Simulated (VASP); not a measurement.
# Sc3Cu (Pm-3m) in VASP: single point with PBEsol

Aim: the single point of Sc3Cu with PBEsol.

All numbers are computed with VASP 6.6.1; they aren't measurements. Logs are shortened: lines on timing, memory, paths and dates and some standing lists are left out, and cuts for length are marked.

### 1 The cell of the first run

Symmetry: Pm-3m, No. 221, cubic system. Conventional cell: a = 4.783 Å, b = 4.783 Å, c = 4.783 Å, α = 90.00°, β = 90.00°, γ = 90.00°. Sc (site symmetry 4/mmm) has 8 Sc at 3.38 Å and 4 Cu at 3.38 Å within 4.4 Å. Within 4.4 Å of Cu (site symmetry m-3m) lie 12 Sc at 3.38 Å.

### 2 Single point, PBEsol (Al replaced by Sc, lengths x 1.178, strained)

The input, INCAR:

```
SYSTEM = Sc3Cu
PREC = Accurate ; ENCUT = 520
EDIFF = 1E-6 ; ISMEAR = 0
SIGMA = 0.1 ; LREAL = .FALSE.
LASPH = .TRUE. ; NELM = 60
ALGO = Fast ; ISIF = 2
LWAVE = .FALSE. ; LCHARG = .FALSE.
GGA = PS ; NBANDS = 30
```

The input, KPOINTS:

```
regular mesh
0
G
  10 10 10
  0 0 0
```

The input, POSCAR:

```
Sc3Cu
1.0
    4.7826382278      0.0000000000      0.0000000000
    0.0000000000      4.7826382278      0.0000000000
    0.0000000000      0.0000000000      4.7826382278
Sc Cu
3 1
Direct
    0.0000000000      0.5000000000      0.5000000000
    0.5000000000      0.0000000000      0.5000000000
    0.5000000000      0.5000000000      0.0000000000
    0.0000000000      0.0000000000      0.0000000000
```

Potentials or basis: VASP PAW PBE potentials, release 64 (Sc_sv, Cu).

Run with:

```console
$ cat potpaw_PBE.64/Sc_sv/POTCAR potpaw_PBE.64/Cu/POTCAR > POTCAR
$ mpirun -np 1 vasp_std > vasp.out
```

OUTCAR:

```text
SYSTEM = Sc3Cu
   PREC = Accurate
   ENCUT = 520
   EDIFF = 1E-6
   ISMEAR = 0
   LREAL = .FALSE.
   LASPH = .TRUE.
   NELM = 60
   ISIF = 2
   GGA = PS

 ion  position               nearest neighbor table
   1  0.000  0.500  0.500-   2 3.38   3 3.38   3 3.38   2 3.38   2 3.38   3 3.38   3 3.38   2 3.38

   2  0.500  0.000  0.500-   1 3.38   3 3.38   3 3.38   1 3.38   3 3.38   3 3.38   1 3.38   1 3.38

   3  0.500  0.500  0.000-   1 3.38   2 3.38   1 3.38   2 3.38   2 3.38   2 3.38   1 3.38   1 3.38

   4  0.000  0.000  0.000-

  LATTYP: Found a simple cubic cell.
 ALAT       =     4.7826382278

  Lattice vectors:

 A1 = (   4.7826382278,   0.0000000000,   0.0000000000)
 A2 = (   0.0000000000,   4.7826382278,   0.0000000000)
 A3 = (   0.0000000000,   0.0000000000,   4.7826382278)

Analysis of symmetry for initial positions (statically):
=====================================================================
 Subroutine PRICEL returns:
 Original cell was already a primitive cell.

 Routine SETGRP: Setting up the symmetry group for a
 simple cubic supercell.

 Subroutine GETGRP returns: Found 48 space group operations
 (whereof 48 operations were pure point group operations)
 out of a pool of 48 trial point group operations.

The static configuration has the point symmetry O_h .

Analysis of symmetry for dynamics (positions and initial velocities):
=====================================================================
 Subroutine PRICEL returns:
 Original cell was already a primitive cell.

 Routine SETGRP: Setting up the symmetry group for a
 simple cubic supercell.

 Subroutine GETGRP returns: Found 48 space group operations
 (whereof 48 operations were pure point group operations)
 out of a pool of 48 trial point group operations.

The dynamic configuration has the point symmetry O_h .

 Subroutine INISYM returns: Found 48 space group operations
 (whereof 48 operations are pure point group operations),
 and found     1 'primitive' translations

----------------------------------------------------------------------------------------

                                     Primitive cell

  volume of cell :     109.3963

  direct lattice vectors                    reciprocal lattice vectors
[... 89 lines left out ...]
   ENCUT  =  520.0 eV  38.22 Ry    6.18 a.u.   8.89  8.89  8.89*2*pi/ulx,y,z
   NELM   =     60;   NELMIN=  2; NELMDL= -5     # of ELM steps
   EDIFF  = 0.1E-05   stopping-criterion for ELM
   LREAL  =      F    real-space projection
   EDIFFG = 0.1E-04   stopping-criterion for IOM
   NSW    =      0    number of steps for IOM
   IBRION =     -1    ionic relax: 0-MD 1-quasi-New 2-CG
   NFREE  =      0    steps in history (QN), initial steepest desc. (CG)
   ISIF   =      2    stress and relaxation
   ISYM   =      2    0-nonsym 1-usesym 2-fastsym
   POTIM  = 0.5000    time-step for ionic-motion
   TEBEG  =    0.0;   TEEND  =   0.0 temperature during run
   PSTRESS=    0.0 pullay stress
   NELECT =      44.0000    total number of electrons
   NUPDOWN=      -1.0000    fix difference up-down
   EMIN   =  10.00;   EMAX   =-10.00  energy-range for DOS
   EFERMI =   0.00;   METHOD = LEGACY
   ISMEAR =     0;   SIGMA  =   0.10  broadening in eV -4-tet -1-fermi 0-gaus
   EFERMI_NEDOS =   21; number of points for ismear=-14 and -15
   IALGO  =     68    algorithm
   IMIX   =      4    mixing-type and parameters
     AMIX     =   0.40;   BMIX     =  1.00
     AMIX_MAG =   1.60;   BMIX_MAG =  1.00
  volume/ion in A,a.u.               =      27.35       184.56
  Fermi-wavevector in a.u.,A,eV,Ry     =   1.208439  2.283619 19.868937  1.460326
  Thomas-Fermi vector in A             =   2.344047
   LORBIT       =      0    0 simple, 1 ext, 2 COOP (PROOUT), +10 PAW based schemes
   GGA     = PS    functional components
   LHFCALC =     F    Hartree Fock is set to
   AEXX    =    0.0000 exact exchange contribution
   IVDW    =     0    specifies the selected vdW correction
   LEPSILON=     F    determine dielectric tensor
   LRPA    =     F    only Hartree local field effects (RPA)
 non-spin polarized calculation
 RMM-DIIS sequential band-by-band and
 Gauss-broadening in eV      SIGMA  =   0.10
  energy-cutoff  :      520.00
  volume of cell :      109.40
 maximum number of plane-waves:      3016
 NGX is ok and might be reduce to    36
   NGX = 17   NGY = 17   NGZ = 17

 number of electron      44.0000051 magnetization

 Free energy of the ion-electron system (eV)
  ---------------------------------------------------
  ext. energy  EPLUGINS =         0.00000000
  ---------------------------------------------------
  free energy    TOTEN  =       -22.46151728 eV

  energy without entropy =      -22.40265177  energy(sigma->0) =      -22.43208453

 E-fermi :   2.6744     XC(G=0):  -9.3989

 val. band max:        2.6720005959   @ k =   0.5000   0.5000   0.3000
 cond. band min:       2.6747127586   @ k =   0.1000   0.1000   0.0000
 fundamental gap:      0.0027121627
 Fermi energy:         2.6744023668

 k-point     1 :       0.0000    0.0000    0.0000
  band No.  band energies     occupation
      1     -47.3143      2.00000
      2     -47.2775      2.00000
      3     -47.2775      2.00000
      4     -26.0648      2.00000
      5     -26.0648      2.00000
      6     -26.0648      2.00000
[... 781 lines left out ...]
     29       4.7022      0.00000
     30       4.7712      0.00000

 [... further k-points ...]

------------------------ aborting loop because EDIFF is reached ----------------------------------------

  FORCE on cell =-STRESS in cart. coord.  units (eV):
  Direction    XX          YY          ZZ          XY          YZ          ZX
  --------------------------------------------------------------------------------------
  -------------------------------------------------------------------------------------
  Total       -8.0959062     -8.0959062     -8.0959062      0.0000000      0.0000000      0.0000000
  in kB     -118.5696277   -118.5696277   -118.5696277      0.0000000      0.0000000      0.0000000
  external PRESSURE =    -118.5696277 kB  Pullay stress =       0.0000000 kB

 VOLUME and BASIS-vectors are now :
 -----------------------------------------------------------------------------
  energy-cutoff  :      520.00
  volume of cell :      109.40
      direct lattice vectors                 reciprocal lattice vectors
     4.782638228  0.000000000  0.000000000     0.209089618  0.000000000  0.000000000
     0.000000000  4.782638228  0.000000000     0.000000000  0.209089618  0.000000000
     0.000000000  0.000000000  4.782638228     0.000000000  0.000000000  0.209089618

 POSITION                                       TOTAL-FORCE (eV/Angst)
 -----------------------------------------------------------------------------------
      0.00000      2.39132      2.39132         0.000000      0.000000      0.000000
      2.39132      0.00000      2.39132         0.000000      0.000000      0.000000
      2.39132      2.39132      0.00000         0.000000      0.000000      0.000000
      0.00000      0.00000      0.00000         0.000000      0.000000      0.000000
 -----------------------------------------------------------------------------------
    total drift:                                0.000000      0.000000      0.000000

  FREE ENERGIE OF THE ION-ELECTRON SYSTEM (eV)
  ---------------------------------------------------
  free  energy   TOTEN  =       -22.4615172778 eV

  energy  without entropy=      -22.4026517724  energy(sigma->0) =      -22.43208453
```

OSZICAR:

```text
N       E                     dE             d eps       ncg     rms          rms(c)
DAV:   1     0.759885792025E+03    0.75989E+03   -0.19810E+04  3392   0.161E+03
DAV:   2     0.324048362426E+02   -0.72748E+03   -0.71513E+03  4336   0.638E+02
DAV:   3    -0.239663632666E+02   -0.56371E+02   -0.53624E+02  5300   0.245E+02
[... 12 lines left out ...]
RMM:  16    -0.224615019152E+02   -0.24202E-04   -0.28765E-04  4837   0.752E-02    0.447E-03
RMM:  17    -0.224615125034E+02   -0.10588E-04   -0.10899E-04  4437   0.369E-02    0.560E-03
RMM:  18    -0.224615159738E+02   -0.34704E-05   -0.40429E-05  4176   0.204E-02    0.433E-03
RMM:  19    -0.224615166070E+02   -0.63315E-06   -0.14287E-05  3719   0.195E-02    0.149E-03
RMM:  20    -0.224615172778E+02   -0.67080E-06   -0.73866E-06  3322   0.105E-02
   1 F= -.22461517E+02 E0= -.22432085E+02  d E =-.588655E-01
```

Run time: 5.4 min. Hardware: 1 thread of Intel Xeon 8259CL, shared host; peak memory 0.32 GiB.

What came out:

| Item | Value |
| --- | --- |
| Free energy | -22.4615 eV |
| Pressure | -11.9 GPa |
| Band gap on the k mesh | zero (bands 22 and 23 overlap by 0.11 eV) |

Caveat: the cell differs from its parent crystal (Al replaced by Sc, lengths x 1.178, strained); the cell stands under tension; the PAW data sets were made with another functional, which shifts forces and pressure a little.
